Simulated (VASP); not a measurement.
# ScB12 (Fm-3m) in VASP: further runs

The runs below take ScB12 through single point, with r2SCAN.

All numbers are computed with VASP 6.6.1; they aren't measurements. Logs are shortened: lines on timing, memory, paths and dates and some standing lists are left out, and cuts for length are marked.

## (1) The cell of the first run

It takes space group Fm-3m (No. 225, cubic). The conventional cell has a = 7.496 Å, b = 7.496 Å, c = 7.496 Å, α = 90.00°, β = 90.00°, γ = 90.00°. Sc (site symmetry m-3m) has 24 B at 2.79 Å within 3.7 Å. B (site symmetry mm2) has 5 B at 1.71 to 1.79 Å within 2.3 Å.

## (2) Single point, r2SCAN

The input, POSCAR:

```
ScB12
1.0
    0.0000000000      3.7482181300      3.7482181300
    3.7482181300      0.0000000000      3.7482181300
    3.7482181300      3.7482181300      0.0000000000
Sc B
1 12
Direct
    0.0000000000      0.0000000000      0.0000000000
    0.8384471528      0.5000000000      0.5000000000
    0.8384471528      0.5000000000      0.1615528472
    0.5000000000      0.8384471528      0.1615528472
    0.5000000000      0.8384471528      0.5000000000
    0.1615528472      0.5000000000      0.5000000000
    0.5000000000      0.1615528472      0.5000000000
    0.5000000000      0.1615528472      0.8384471528
    0.1615528472      0.5000000000      0.8384471528
    0.1615528472      0.8384471528      0.5000000000
    0.5000000000      0.5000000000      0.8384471528
    0.5000000000      0.5000000000      0.1615528472
    0.8384471528      0.1615528472      0.5000000000
```

The input, INCAR.step1:

```
PREC = Accurate
ENCUT = 520
ISMEAR = -1
SIGMA = 0.1
LREAL = F
LASPH = T
NELM = 80
NBANDS = 36
GGA = PE
ALGO = Normal
EDIFF = 1E-4
LWAVE = T
LCHARG = F
```

The input, INCAR.step2:

```
PREC = Accurate
ENCUT = 520
EDIFF = 1E-7
ISMEAR = -1
SIGMA = 0.1
LREAL = F
LASPH = T
NELM = 80
ALGO = Normal
ISIF = 2
LWAVE = F
LCHARG = F
METAGGA = R2SCAN
LMIXTAU = T
NBANDS = 36
ISTART = 1
```

The input, KPOINTS:

```
regular mesh
0
Gamma
  8 8 8
```

Potentials or basis: VASP PAW PBE potentials, release 64 (Sc_sv, B).

On the command line:

```console
$ cat potpaw_PBE.64/Sc_sv/POTCAR potpaw_PBE.64/B/POTCAR > POTCAR
$ cp INCAR.step1 INCAR
$ mpirun -np 1 vasp_std > vasp.out
$ cp INCAR.step2 INCAR
$ mpirun -np 1 vasp_std > vasp.out
```

OUTCAR:

```text
PREC = Accurate
   ENCUT = 520
   EDIFF = 1E-7
   ISMEAR = -1
   LREAL = F
   LASPH = T
   NELM = 80
   ISIF = 2
   METAGGA = R2SCAN
   ISTART = 1

 ion  position               nearest neighbor table
   1  0.000  0.000  0.000-   3 2.79   4 2.79   8 2.79   9 2.79  10 2.79  13 2.79   2 2.79   5 2.79
                             6 2.79   7 2.79  10 2.79  13 2.79   2 2.79   3 2.79   6 2.79   9 2.79
   2  0.838  0.500  0.500-   6 1.71   5 1.79   3 1.79  11 1.79  13 1.79   1 2.79   1 2.79
   3  0.838  0.500  0.162-   9 1.71   4 1.79   2 1.79  12 1.79  13 1.79   1 2.79   1 2.79
   4  0.500  0.838  0.162-   8 1.71   5 1.79   3 1.79  10 1.79  12 1.79   1 2.79   1 2.79
   5  0.500  0.838  0.500-   7 1.71   4 1.79   2 1.79  10 1.79  11 1.79   1 2.79   1 2.79
   6  0.162  0.500  0.500-   2 1.71   7 1.79   9 1.79  10 1.79  12 1.79   1 2.79   1 2.79
   7  0.500  0.162  0.500-   5 1.71   6 1.79   8 1.79  12 1.79  13 1.79   1 2.79   1 2.79
   8  0.500  0.162  0.838-   4 1.71   7 1.79   9 1.79  11 1.79  13 1.79   1 2.79   1 2.79
   9  0.162  0.500  0.838-   3 1.71   6 1.79   8 1.79  10 1.79  11 1.79   1 2.79   1 2.79
  10  0.162  0.838  0.500-  13 1.71   5 1.79   6 1.79   9 1.79   4 1.79   1 2.79   1 2.79
  11  0.500  0.500  0.838-  12 1.71   5 1.79   8 1.79   9 1.79   2 1.79   1 2.79   1 2.79
  12  0.500  0.500  0.162-  11 1.71   4 1.79   6 1.79   7 1.79   3 1.79   1 2.79   1 2.79
  13  0.838  0.162  0.500-  10 1.71   3 1.79   7 1.79   8 1.79   2 1.79   1 2.79   1 2.79

  LATTYP: Found a face centered cubic cell.
 ALAT       =     7.4964362600

  Lattice vectors:

 A1 = (   0.0000000000,   3.7482181300,   3.7482181300)
 A2 = (   3.7482181300,   0.0000000000,   3.7482181300)
 A3 = (   3.7482181300,   3.7482181300,   0.0000000000)

Analysis of symmetry for initial positions (statically):
=====================================================================
 Subroutine PRICEL returns:
 Original cell was already a primitive cell.

 Routine SETGRP: Setting up the symmetry group for a
 face centered cubic supercell.

 Subroutine GETGRP returns: Found 48 space group operations
 (whereof 48 operations were pure point group operations)
 out of a pool of 48 trial point group operations.

The static configuration has the point symmetry O_h .

Analysis of symmetry for dynamics (positions and initial velocities):
=====================================================================
 Subroutine PRICEL returns:
 Original cell was already a primitive cell.

 Routine SETGRP: Setting up the symmetry group for a
 face centered cubic supercell.

 Subroutine GETGRP returns: Found 48 space group operations
[... 140 lines left out ...]
   ISMEAR =    -1;   SIGMA  =   0.10  broadening in eV -4-tet -1-fermi 0-gaus
   EFERMI_NEDOS =   21; number of points for ismear=-14 and -15
   IALGO  =     38    algorithm
   IMIX   =      4    mixing-type and parameters
     AMIX     =   0.40;   BMIX     =  1.00
     AMIX_MAG =   1.60;   BMIX_MAG =  1.00
  volume/ion in A,a.u.               =       8.10        54.67
  Fermi-wavevector in a.u.,A,eV,Ry     =   1.251044  2.364130 21.294630  1.565111
  Thomas-Fermi vector in A             =   2.385010
   LORBIT       =      0    0 simple, 1 ext, 2 COOP (PROOUT), +10 PAW based schemes
   METAGGA = R2SCAN    functional components
   LHFCALC =     F    Hartree Fock is set to
   AEXX    =    0.0000 exact exchange contribution
   IVDW    =     0    specifies the selected vdW correction
   LEPSILON=     F    determine dielectric tensor
   LRPA    =     F    only Hartree local field effects (RPA)
 non-spin polarized calculation
  energy-cutoff  :      520.00
  volume of cell :      105.32
 maximum number of plane-waves:      2874
   NGX = 19   NGY = 19   NGZ = 19

 number of electron      47.0000001 magnetization

 Free energy of the ion-electron system (eV)
  ---------------------------------------------------
  ext. energy  EPLUGINS =         0.00000000
  ---------------------------------------------------
  free energy    TOTEN  =      -102.34199020 eV

  energy without entropy =     -102.30181779  energy(sigma->0) =     -102.32190399

 E-fermi :   6.0526     XC(G=0): -12.3535

 val. band max:        5.9034537813   @ k =  -0.3750   0.3750   0.0000
 cond. band min:       6.0808760242   @ k =  -0.3750   0.2500   0.0000
 fundamental gap:      0.1774222429
 Fermi energy:         6.0526291301

 k-point     1 :       0.0000    0.0000    0.0000
  band No.  band energies     occupation
      1     -46.1449      2.00000
      2     -23.7989      2.00000
      3     -23.7989      2.00000
      4     -23.7988      2.00000
      5      -9.7891      2.00000
      6      -4.4083      2.00000
[... 901 lines left out ...]
     34      12.1587      0.00000
     35      12.4339      0.00000

 [... further k-points ...]

 [bands above 35 left out]

------------------------ aborting loop because EDIFF is reached ----------------------------------------

  FORCE on cell =-STRESS in cart. coord.  units (eV):
  Direction    XX          YY          ZZ          XY          YZ          ZX
  --------------------------------------------------------------------------------------
  -------------------------------------------------------------------------------------
  Total       -5.1752685     -5.1752685     -5.1752685     -0.0000000     -0.0000000     -0.0000000
  in kB      -78.7297550    -78.7297550    -78.7297550     -0.0000000     -0.0000000     -0.0000000
  external PRESSURE =     -78.7297550 kB  Pullay stress =       0.0000000 kB

 VOLUME and BASIS-vectors are now :
 -----------------------------------------------------------------------------
  energy-cutoff  :      520.00
  volume of cell :      105.32
      direct lattice vectors                 reciprocal lattice vectors
     0.000000000  3.748218130  3.748218130    -0.133396719  0.133396719  0.133396719
     3.748218130  0.000000000  3.748218130     0.133396719 -0.133396719  0.133396719
     3.748218130  3.748218130  0.000000000     0.133396719  0.133396719 -0.133396719

 POSITION                                       TOTAL-FORCE (eV/Angst)
 -----------------------------------------------------------------------------------
      0.00000      0.00000      0.00000         0.000000      0.000000     -0.000000
      3.74822      5.01679      5.01679         0.000000     -0.000572     -0.000572
      2.47964      3.74822      5.01679         0.000572      0.000000     -0.000572
      3.74822      2.47964      5.01679         0.000000      0.000572     -0.000572
      5.01679      3.74822      5.01679        -0.000572     -0.000000     -0.000572
      3.74822      2.47964      2.47964         0.000000      0.000572      0.000572
      2.47964      3.74822      2.47964         0.000572      0.000000      0.000572
      3.74822      5.01679      2.47964         0.000000     -0.000572      0.000572
      5.01679      3.74822      2.47964        -0.000572      0.000000      0.000572
      5.01679      2.47964      3.74822        -0.000572      0.000572     -0.000000
      5.01679      5.01679      3.74822        -0.000572     -0.000572     -0.000000
      2.47964      2.47964      3.74822         0.000572      0.000572     -0.000000
      2.47964      5.01679      3.74822         0.000572     -0.000572     -0.000000
 -----------------------------------------------------------------------------------
    total drift:                               -0.000000      0.000000     -0.000000

  FREE ENERGIE OF THE ION-ELECTRON SYSTEM (eV)
  ---------------------------------------------------
  free  energy   TOTEN  =      -102.3419901964 eV

  energy  without entropy=     -102.3018177878  energy(sigma->0) =     -102.32190399
```

OSZICAR.step1:

```text
N       E                     dE             d eps       ncg     rms          rms(c)
DAV:   1     0.312177707360E+03    0.31218E+03   -0.19346E+04  2088   0.123E+03
DAV:   2    -0.596134523619E+02   -0.37179E+03   -0.34696E+03  2160   0.357E+02
DAV:   3    -0.962497148703E+02   -0.36636E+02   -0.33871E+02  3052   0.917E+01
DAV:   4    -0.977707582045E+02   -0.15210E+01   -0.15062E+01  3240   0.209E+01
DAV:   5    -0.977858946334E+02   -0.15136E-01   -0.15105E-01  2872   0.203E+00    0.132E+01
DAV:   6    -0.901481922331E+02    0.76377E+01   -0.11270E+01  3256   0.223E+01    0.641E+00
DAV:   7    -0.895351996307E+02    0.61299E+00   -0.35230E+00  3200   0.116E+01    0.314E+00
DAV:   8    -0.901292943287E+02   -0.59409E+00   -0.38868E+00  3220   0.249E+01    0.426E+00
DAV:   9    -0.893818553534E+02    0.74744E+00   -0.83084E-01  3012   0.976E+00    0.936E-01
DAV:  10    -0.893945096460E+02   -0.12654E-01   -0.16187E-01  3220   0.371E+00    0.674E-01
DAV:  11    -0.893759998814E+02    0.18510E-01   -0.61688E-02  3100   0.267E+00    0.117E-01
DAV:  12    -0.893758123037E+02    0.18758E-03   -0.17000E-03  3116   0.306E-01    0.481E-02
DAV:  13    -0.893757179471E+02    0.94357E-04   -0.19877E-04  2184   0.151E-01
   1 F= -.89375718E+02 E0= -.89354882E+02  d E =-.416715E-01
```

Wall time 13 min (1 thread of Oxide Virtual Turin-like, shared host); peak memory 0.27 GiB.

Results:

| Property | Result |
| --- | --- |
| Free energy | -102.3420 eV |
| Pressure | -7.9 GPa |
| Band gap on the k mesh | zero (an odd number of electrons rules out a gap without spin polarisation) |

Caveat: the cell stands under tension; the PAW data sets were made with another functional, which shifts forces and pressure a little; an odd number of electrons without spin polarisation forces a metal; a magnetic or distorted state may lie lower.

## (3) Single point, r2SCAN

This run uses another cell than the first one, of 8.26 Å³/atom.

The input, POSCAR:

```
ScB12
1.0
    0.0000000000      3.7720927700      3.7720927700
    3.7720927700      0.0000000000      3.7720927700
    3.7720927700      3.7720927700      0.0000000000
Sc B
1 12
Direct
    0.0000000000      0.0000000000      0.0000000000
    0.8383678306      0.5000000000      0.5000000000
    0.8383678306      0.5000000000      0.1616321694
    0.5000000000      0.8383678306      0.1616321694
    0.5000000000      0.8383678306      0.5000000000
    0.1616321694      0.5000000000      0.5000000000
    0.5000000000      0.1616321694      0.5000000000
    0.5000000000      0.1616321694      0.8383678306
    0.1616321694      0.5000000000      0.8383678306
    0.1616321694      0.8383678306      0.5000000000
    0.5000000000      0.5000000000      0.8383678306
    0.5000000000      0.5000000000      0.1616321694
    0.8383678306      0.1616321694      0.5000000000
```

The input, INCAR.step1:

```
SYSTEM = ScB12
PREC = Accurate
ENCUT = 520
ISMEAR = -1
SIGMA = 0.1
LREAL = .FALSE.
LASPH = .TRUE.
NELM = 60
NBANDS = 36
GGA = PE
ALGO = Normal
EDIFF = 1E-4
LWAVE = .TRUE.
LCHARG = .FALSE.
```

The input, INCAR.step2:

```
SYSTEM = ScB12
PREC = Accurate
ENCUT = 520
EDIFF = 1E-6
ISMEAR = -1
SIGMA = 0.1
LREAL = .FALSE.
LASPH = .TRUE.
NELM = 60
ALGO = Normal
ISIF = 2
LWAVE = .FALSE.
LCHARG = .FALSE.
METAGGA = R2SCAN
LMIXTAU = .TRUE.
NBANDS = 36
ISTART = 1
```

The input, KPOINTS:

```
regular mesh
0
G
  8 8 8
  0 0 0
```

Potentials or basis: VASP PAW PBE potentials, release 64 (Sc_sv, B).

On the command line:

```console
$ cat potpaw_PBE.64/Sc_sv/POTCAR potpaw_PBE.64/B/POTCAR > POTCAR
$ cp INCAR.step1 INCAR
$ mpirun -np 1 vasp_std > vasp.out
$ cp INCAR.step2 INCAR
$ mpirun -np 1 vasp_std > vasp.out
```

OUTCAR:

```text
SYSTEM = ScB12
   PREC = Accurate
   ENCUT = 520
   EDIFF = 1E-6
   ISMEAR = -1
   LREAL = .FALSE.
   LASPH = .TRUE.
   NELM = 60
   ISIF = 2
   METAGGA = R2SCAN
   ISTART = 1

 ion  position               nearest neighbor table
   1  0.000  0.000  0.000-
   2  0.838  0.500  0.500-   6 1.72   5 1.81   3 1.81  11 1.81  13 1.81
   3  0.838  0.500  0.162-   9 1.72   4 1.81   2 1.81  12 1.81  13 1.81
   4  0.500  0.838  0.162-   8 1.72   5 1.81   3 1.81  10 1.81  12 1.81
   5  0.500  0.838  0.500-   7 1.72   4 1.81   2 1.81  10 1.81  11 1.81
   6  0.162  0.500  0.500-   2 1.72   7 1.81   9 1.81  10 1.81  12 1.81
   7  0.500  0.162  0.500-   5 1.72   6 1.81   8 1.81  12 1.81  13 1.81
   8  0.500  0.162  0.838-   4 1.72   7 1.81   9 1.81  11 1.81  13 1.81
   9  0.162  0.500  0.838-   3 1.72   6 1.81   8 1.81  10 1.81  11 1.81
  10  0.162  0.838  0.500-  13 1.72   5 1.81   6 1.81   9 1.81   4 1.81
  11  0.500  0.500  0.838-  12 1.72   5 1.81   8 1.81   9 1.81   2 1.81
  12  0.500  0.500  0.162-  11 1.72   4 1.81   6 1.81   7 1.81   3 1.81
  13  0.838  0.162  0.500-  10 1.72   3 1.81   7 1.81   8 1.81   2 1.81

[... 1128 lines left out ...]

  FORCE on cell =-STRESS in cart. coord.  units (eV):
  Direction    XX          YY          ZZ          XY          YZ          ZX
  --------------------------------------------------------------------------------------
  -------------------------------------------------------------------------------------
  Total       -7.6954578     -7.6954578     -7.6954578     -0.0000000     -0.0000000     -0.0000000
  in kB     -114.8597719   -114.8597719   -114.8597719     -0.0000000     -0.0000000     -0.0000000
  external PRESSURE =    -114.8597719 kB  Pullay stress =       0.0000000 kB

 VOLUME and BASIS-vectors are now :
 -----------------------------------------------------------------------------
  energy-cutoff  :      520.00
  volume of cell :      107.34
      direct lattice vectors                 reciprocal lattice vectors
     0.000000000  3.772092770  3.772092770    -0.132552413  0.132552413  0.132552413
     3.772092770  0.000000000  3.772092770     0.132552413 -0.132552413  0.132552413
     3.772092770  3.772092770  0.000000000     0.132552413  0.132552413 -0.132552413

 POSITION                                       TOTAL-FORCE (eV/Angst)
 -----------------------------------------------------------------------------------
      0.00000      0.00000      0.00000         0.000000      0.000000      0.000000
      3.77209      5.04845      5.04845        -0.000000     -0.000927     -0.000927
      2.49574      3.77209      5.04845         0.000927      0.000000     -0.000927
      3.77209      2.49574      5.04845         0.000000      0.000927     -0.000927
      5.04845      3.77209      5.04845        -0.000927      0.000000     -0.000927
      3.77209      2.49574      2.49574         0.000000      0.000927      0.000927
      2.49574      3.77209      2.49574         0.000927      0.000000      0.000927
      3.77209      5.04845      2.49574         0.000000     -0.000927      0.000927
      5.04845      3.77209      2.49574        -0.000927      0.000000      0.000927
      5.04845      2.49574      3.77209        -0.000927      0.000927      0.000000
      5.04845      5.04845      3.77209        -0.000927     -0.000927      0.000000
      2.49574      2.49574      3.77209         0.000927      0.000927      0.000000
      2.49574      5.04845      3.77209         0.000927     -0.000927      0.000000
 -----------------------------------------------------------------------------------
    total drift:                               -0.000000     -0.000000     -0.000000

  FREE ENERGIE OF THE ION-ELECTRON SYSTEM (eV)
  ---------------------------------------------------
  free  energy   TOTEN  =      -102.2207817482 eV

  energy  without entropy=     -102.1800999630  energy(sigma->0) =     -102.20044086
```

OSZICAR.step1:

```text
N       E                     dE             d eps       ncg     rms          rms(c)
DAV:   1     0.308987086569E+03    0.30899E+03   -0.19371E+04  2088   0.123E+03
DAV:   2    -0.609756742194E+02   -0.36996E+03   -0.34613E+03  2176   0.355E+02
DAV:   3    -0.961036257784E+02   -0.35128E+02   -0.32511E+02  3048   0.911E+01
DAV:   4    -0.974846175210E+02   -0.13810E+01   -0.13635E+01  3288   0.200E+01
DAV:   5    -0.975012274745E+02   -0.16610E-01   -0.16573E-01  2872   0.208E+00    0.130E+01
DAV:   6    -0.900062626437E+02    0.74950E+01   -0.11062E+01  3312   0.219E+01    0.626E+00
DAV:   7    -0.894236877676E+02    0.58257E+00   -0.35330E+00  3228   0.115E+01    0.313E+00
DAV:   8    -0.900073965887E+02   -0.58371E+00   -0.38690E+00  3192   0.246E+01    0.421E+00
DAV:   9    -0.892710792655E+02    0.73632E+00   -0.80021E-01  3008   0.951E+00    0.924E-01
DAV:  10    -0.892828642524E+02   -0.11785E-01   -0.16106E-01  3176   0.370E+00    0.671E-01
DAV:  11    -0.892646059748E+02    0.18258E-01   -0.61500E-02  3124   0.265E+00    0.117E-01
DAV:  12    -0.892643965492E+02    0.20943E-03   -0.16678E-03  3168   0.307E-01    0.477E-02
DAV:  13    -0.892643054710E+02    0.91078E-04   -0.21478E-04  2168   0.155E-01
   1 F= -.89264305E+02 E0= -.89243191E+02  d E =-.422286E-01
```

It took 11 min on 1 thread of Oxide Virtual Turin-like, shared host; peak memory 0.27 GiB.

What came out:

```yaml
Free_energy: -102.2208 eV
Pressure: -11.5 GPa
Band_gap_on_the_k_mesh: zero (an odd number of electrons rules out a gap without spin polarisation)
```

Levels at points of the mesh, in eV from the Fermi level:
```csv
k point,band 20,band 21,band 22,band 23,band 24,band 25,band 26,band 27
"(0.00, 0.00, 0.00)",-1.42,-1.42,-0.87,-0.87,2.86,2.86,2.86,3.07
"(0.50, 0.00, 0.00)",-2.28,-2.28,-1.27,-1.27,1.81,1.81,2.14,2.14
"(0.50, 0.50, 0.00)",-2.14,-2.14,-1.94,-1.51,-1.48,-1.48,2.34,2.78
```

Caveat: the cell stands under tension; the PAW data sets were made with another functional, which shifts forces and pressure a little; an odd number of electrons without spin polarisation forces a metal; a magnetic or distorted state may lie lower.

The gap in the log of VASP goes by the Fermi energy; the results here count the filled bands.